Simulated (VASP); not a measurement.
# MoRh (P-6m2) in VASP: notebook

The runs below take MoRh through single point, with PBEsol.

Everything below comes from runs of VASP 6.6.1. Logs are shortened: lines on timing, memory, paths and dates and some standing lists are left out, and cuts for length are marked.

**1. The structure**

It takes space group P-6m2 (No. 187, hexagonal). The conventional cell has a = 2.738 Å, b = 2.738 Å, c = 4.347 Å, α = 90.00°, β = 90.00°, γ = 120.00°. Mo (site symmetry -6m2) has 6 Rh at 2.69 Å and 6 Mo at 2.74 Å as nearest neighbours. Rh (site symmetry -6m2) is surrounded by 6 Mo at 2.69 Å and 6 Rh at 2.74 Å.

The cell comes from a database or a generator and needn't be the stable form of this composition.

**2. Single point, PBEsol, non-collinear spin, zero start, spin-orbit coupling**

The input, INCAR:

```
ALGO     = Normal         # electronic algorithm
EDIFF    = 1E-7           # SCF threshold, eV
ENCUT    = 520            # plane-wave cutoff, eV
GGA      = PS             # functional
GGA_COMPAT= False        
ISIF     = 2              # what is computed and relaxed
ISMEAR   = -1             # smearing method
LASPH    = True           # aspherical terms in the spheres
LCHARG   = False          # write CHGCAR
LMAXMIX  = 4              # l up to which the mixer works
LORBIT   = 11             # projections on sites
LORBMOM  = True         
LREAL    = False          # projectors in reciprocal space
LSORBIT  = True           # spin-orbit coupling
LWAVE    = False          # write WAVECAR
MAGMOM   = 0 0 0 0 0 0    # initial moments
NBANDS   = 41             # bands
NELM     = 150            # most SCF steps
PREC     = Accurate       # precision mode
SIGMA    = 0.05           # smearing width, eV
```

The input, KPOINTS:

```
k-points
0
Gamma
  9 9 5
```

The input, POSCAR:

```
MoRh
1.0
    2.7383671000      0.0000000000      0.0000000000
   -1.3691835500      2.3714954700      0.0000000000
    0.0000000000      0.0000000000      4.3467830700
Mo Rh
1 1
Direct
    0.0000000000      0.0000000000      0.5000000000
    0.3333333300      0.6666666700      0.0000000000
```

Potentials or basis: VASP PAW PBE potentials, release 64 (Mo_sv, Rh_pv).

The run is started by

```bash
cat potpaw_PBE.64/Mo_sv/POTCAR potpaw_PBE.64/Rh_pv/POTCAR > POTCAR
mpirun -np 1 vasp_ncl > vasp.out
```

OUTCAR:

```text
EDIFF = 1E-7
   ENCUT = 520
   GGA = PS
   ISIF = 2
   ISMEAR = -1
   LASPH = True
   LORBIT = 11
   LREAL = False
   LSORBIT = True
   NELM = 150
   PREC = Accurate

 ion  position               nearest neighbor table
   1  0.000  0.000  0.500-   2 2.69   2 2.69   2 2.69   2 2.69   2 2.69   2 2.69
   2  0.333  0.667  0.000-   1 2.69   1 2.69   1 2.69   1 2.69   1 2.69   1 2.69

  LATTYP: Found a hexagonal cell.
 ALAT       =     2.7383671000
 C/A-ratio  =     1.5873631662

  Lattice vectors:

 A1 = (   2.7383671000,   0.0000000000,   0.0000000000)
 A2 = (  -1.3691835500,   2.3714954700,   0.0000000000)
 A3 = (   0.0000000000,   0.0000000000,   4.3467830700)

Analysis of symmetry for initial positions (statically):
=====================================================================
 Subroutine PRICEL returns:
 Original cell was already a primitive cell.

 Routine SETGRP: Setting up the symmetry group for a
 hexagonal supercell.

 Subroutine GETGRP returns: Found 12 space group operations
 (whereof 12 operations were pure point group operations)
 out of a pool of 24 trial point group operations.

The static configuration has the point symmetry D_3h.

Analysis of symmetry for dynamics (positions and initial velocities):
=====================================================================
 Subroutine PRICEL returns:
 Original cell was already a primitive cell.

 Routine SETGRP: Setting up the symmetry group for a
 hexagonal supercell.

 Subroutine GETGRP returns: Found 12 space group operations
 (whereof 12 operations were pure point group operations)
 out of a pool of 24 trial point group operations.

The dynamic configuration has the point symmetry D_3h.

Analysis of structural, dynamic, and magnetic symmetry:
=====================================================================
 Subroutine PRICEL returns:
 Original cell was already a primitive cell.

 Routine SETGRP: Setting up the symmetry group for a
 hexagonal supercell.

 Subroutine GETGRP returns: Found 12 space group operations
 (whereof 12 operations were pure point group operations)
 out of a pool of 24 trial point group operations.

The overall configuration has the point symmetry D_3h.

 Subroutine INISYM returns: Found 12 space group operations
 (whereof 12 operations are pure point group operations),
 and found     1 'primitive' translations

----------------------------------------------------------------------------------------

[... 1231 lines left out ...]
 -----------------------------------------------------------------------------------
    total drift:                                0.000014     -0.000008      0.000000

  FREE ENERGIE OF THE ION-ELECTRON SYSTEM (eV)
  ---------------------------------------------------
  free  energy   TOTEN  =       -20.4006779541 eV

  energy  without entropy=      -20.3837699188  energy(sigma->0) =      -20.39222394

 orbital moment (x)

 # of ion     p       d       tot
 ----------------------------------------
  1        -0.000   0.000   0.000
  2         0.000  -0.000  -0.000
 ----------------------------------------
            0.000  -0.000  -0.000

 orbital moment (y)

 # of ion     p       d       tot
 ----------------------------------------
  1         0.000  -0.000  -0.000
  2         0.000   0.000   0.000
 ----------------------------------------
            0.000   0.000   0.000

 orbital moment (z)

 # of ion     p       d       tot
 ----------------------------------------
  1         0.000   0.000   0.000
  2         0.000  -0.000  -0.000
 ----------------------------------------
            0.000  -0.000  -0.000

 Spin-Orbit-Coupling matrix elements

 Ion:    1  E_soc:     -0.2070575
 l=   1
     0.0000000    -0.0305732    -0.0306518
    -0.0305732     0.0000000    -0.0305732
    -0.0306518    -0.0305732     0.0000000
 l=   2
     0.0000000    -0.0006854     0.0000000    -0.0006854    -0.0038033
    -0.0006854     0.0000000    -0.0022453    -0.0006953    -0.0006854
     0.0000000    -0.0022453     0.0000000    -0.0022453     0.0000000
    -0.0006854    -0.0006953    -0.0022453     0.0000000    -0.0006854
    -0.0038033    -0.0006854     0.0000000    -0.0006854     0.0000000
 l=   3
     0.0000000     0.0000000     0.0000000     0.0000000     0.0000000     0.0000000     0.0000000
     0.0000000     0.0000000     0.0000000     0.0000000     0.0000000     0.0000000     0.0000000
     0.0000000     0.0000000     0.0000000     0.0000000     0.0000000     0.0000000     0.0000000
     0.0000000     0.0000000     0.0000000     0.0000000     0.0000000     0.0000000     0.0000000
     0.0000000     0.0000000     0.0000000     0.0000000     0.0000000     0.0000000     0.0000000
     0.0000000     0.0000000     0.0000000     0.0000000     0.0000000     0.0000000     0.0000000
     0.0000000     0.0000000     0.0000000     0.0000000     0.0000000     0.0000000     0.0000000

 Ion:    2  E_soc:     -0.3029845
 l=   1
     0.0000000    -0.0413868    -0.0412994
    -0.0413868     0.0000000    -0.0413868
    -0.0412994    -0.0413868     0.0000000
 l=   2
     0.0000000    -0.0018289     0.0000000    -0.0018289    -0.0073553
    -0.0018289     0.0000000    -0.0054320    -0.0018844    -0.0018289
     0.0000000    -0.0054320     0.0000000    -0.0054320     0.0000000
    -0.0018289    -0.0018844    -0.0054320     0.0000000    -0.0018289
    -0.0073553    -0.0018289     0.0000000    -0.0018289     0.0000000
 l=   3
     0.0000000     0.0000000     0.0000000     0.0000000     0.0000000     0.0000000     0.0000000
     0.0000000     0.0000000     0.0000000     0.0000000     0.0000000     0.0000000     0.0000000
     0.0000000     0.0000000     0.0000000     0.0000000     0.0000000     0.0000000     0.0000000
     0.0000000     0.0000000     0.0000000     0.0000000     0.0000000     0.0000000     0.0000000
     0.0000000     0.0000000     0.0000000     0.0000000     0.0000000     0.0000000     0.0000000
     0.0000000     0.0000000     0.0000000     0.0000000     0.0000000     0.0000000     0.0000000
     0.0000000     0.0000000     0.0000000     0.0000000     0.0000000     0.0000000     0.0000000

 total charge

# of ion       s       p       d       tot
------------------------------------------
    1        2.392   6.198   3.998  12.588
    2        0.437   6.343   7.132  13.912
--------------------------------------------------
tot          2.829  12.541  11.130  26.500

 magnetization (x)

# of ion       s       p       d       tot
------------------------------------------
    1        0.000  -0.000   0.000   0.000
    2       -0.000   0.000   0.000  -0.000
--------------------------------------------------
tot         -0.000  -0.000   0.000   0.000

 magnetization (y)

# of ion       s       p       d       tot
------------------------------------------
    1        0.000  -0.000   0.000   0.000
    2        0.000   0.000  -0.000  -0.000
--------------------------------------------------
tot          0.000   0.000   0.000   0.000

 magnetization (z)

# of ion       s       p       d       tot
------------------------------------------
    1        0.000  -0.000   0.000   0.000
    2       -0.000   0.000  -0.000  -0.000
--------------------------------------------------
tot          0.000   0.000  -0.000  -0.000
```

Run time: 4.2 min. Hardware: 1 thread of AMD EPYC, shared host; peak memory 0.22 GiB.

What came out:

```yaml
Free_energy: -20.4007 eV
Pressure: 4.0 GPa
Net_moment: 0.00 μB per cell
Valence_electrons_inside_the_program's_atomic_spheres: Mo 12.59; Rh 13.91
```

Moments on the atoms (μB; x, y, z):
```
Mo  0.00 0.00 0.00
Rh  0.00 0.00 0.00
```

Caveat: the PAW data sets were made with another functional, which shifts forces and pressure a little.

**3. Single point, PBEsol, non-collinear spin, zero start, spin-orbit coupling**

This run uses another cell than the first one, of 15.01 Å³/atom, 1.064 times its volume.

The input, INCAR:

```
SYSTEM = MoRh
PREC = Accurate
ENCUT = 520
EDIFF = 1E-6
ISMEAR = -1
SIGMA = 0.05
LREAL = .False.
LASPH = .True.
NELM = 150
ALGO = Normal
ISIF = 2
LWAVE = .False.
LCHARG = .True.
MAGMOM = 0 0 0 0 0 0
LORBIT = 11
LSORBIT = .True.
GGA_COMPAT = .False.
LORBMOM = .True.
LMAXMIX = 4
GGA = PS
LVHAR = .True.
NBANDS = 41
```

The input, KPOINTS:

```
Automatic mesh
0
Gamma
  9 9 5
  0 0 0
```

The input, POSCAR:

```
MoRh
1.0
    2.7411473400      0.0000000000      0.0000000000
   -1.3705736700      2.3739032300      0.0000000000
    0.0000000000      0.0000000000      4.6148616800
Mo Rh
1 1
Direct
    0.0000000000      0.0000000000      0.5000000000
    0.3333333300      0.6666666700      0.0000000000
```

Potentials or basis: VASP PAW PBE potentials, release 64 (Mo_sv, Rh_pv).

The run is started by

```bash
cat potpaw_PBE.64/Mo_sv/POTCAR potpaw_PBE.64/Rh_pv/POTCAR > POTCAR
mpirun -np 1 vasp_ncl > vasp.out
```

Run time: 4.6 min. Hardware: 1 thread of AMD EPYC, shared host; peak memory 0.23 GiB.

The run converged. Its results:

| Item | Value |
| --- | --- |
| Free energy | -20.3050 eV |
| Pressure | -12.4 GPa |
| Net moment | 0.00 μB per cell |
| Valence electrons inside the program's atomic spheres | Mo 12.46; Rh 13.78 |

Stress tensor (GPa, compression positive):
```
 -7.40   0.00   0.00
  0.00  -7.40   0.00
  0.00   0.00 -22.32
```

Moments on the atoms (μB; x, y, z):
```
Mo  0.00 0.00 0.00
Rh  0.00 0.00 0.00
```

Caveat: the PAW data sets were made with another functional, which shifts forces and pressure a little.
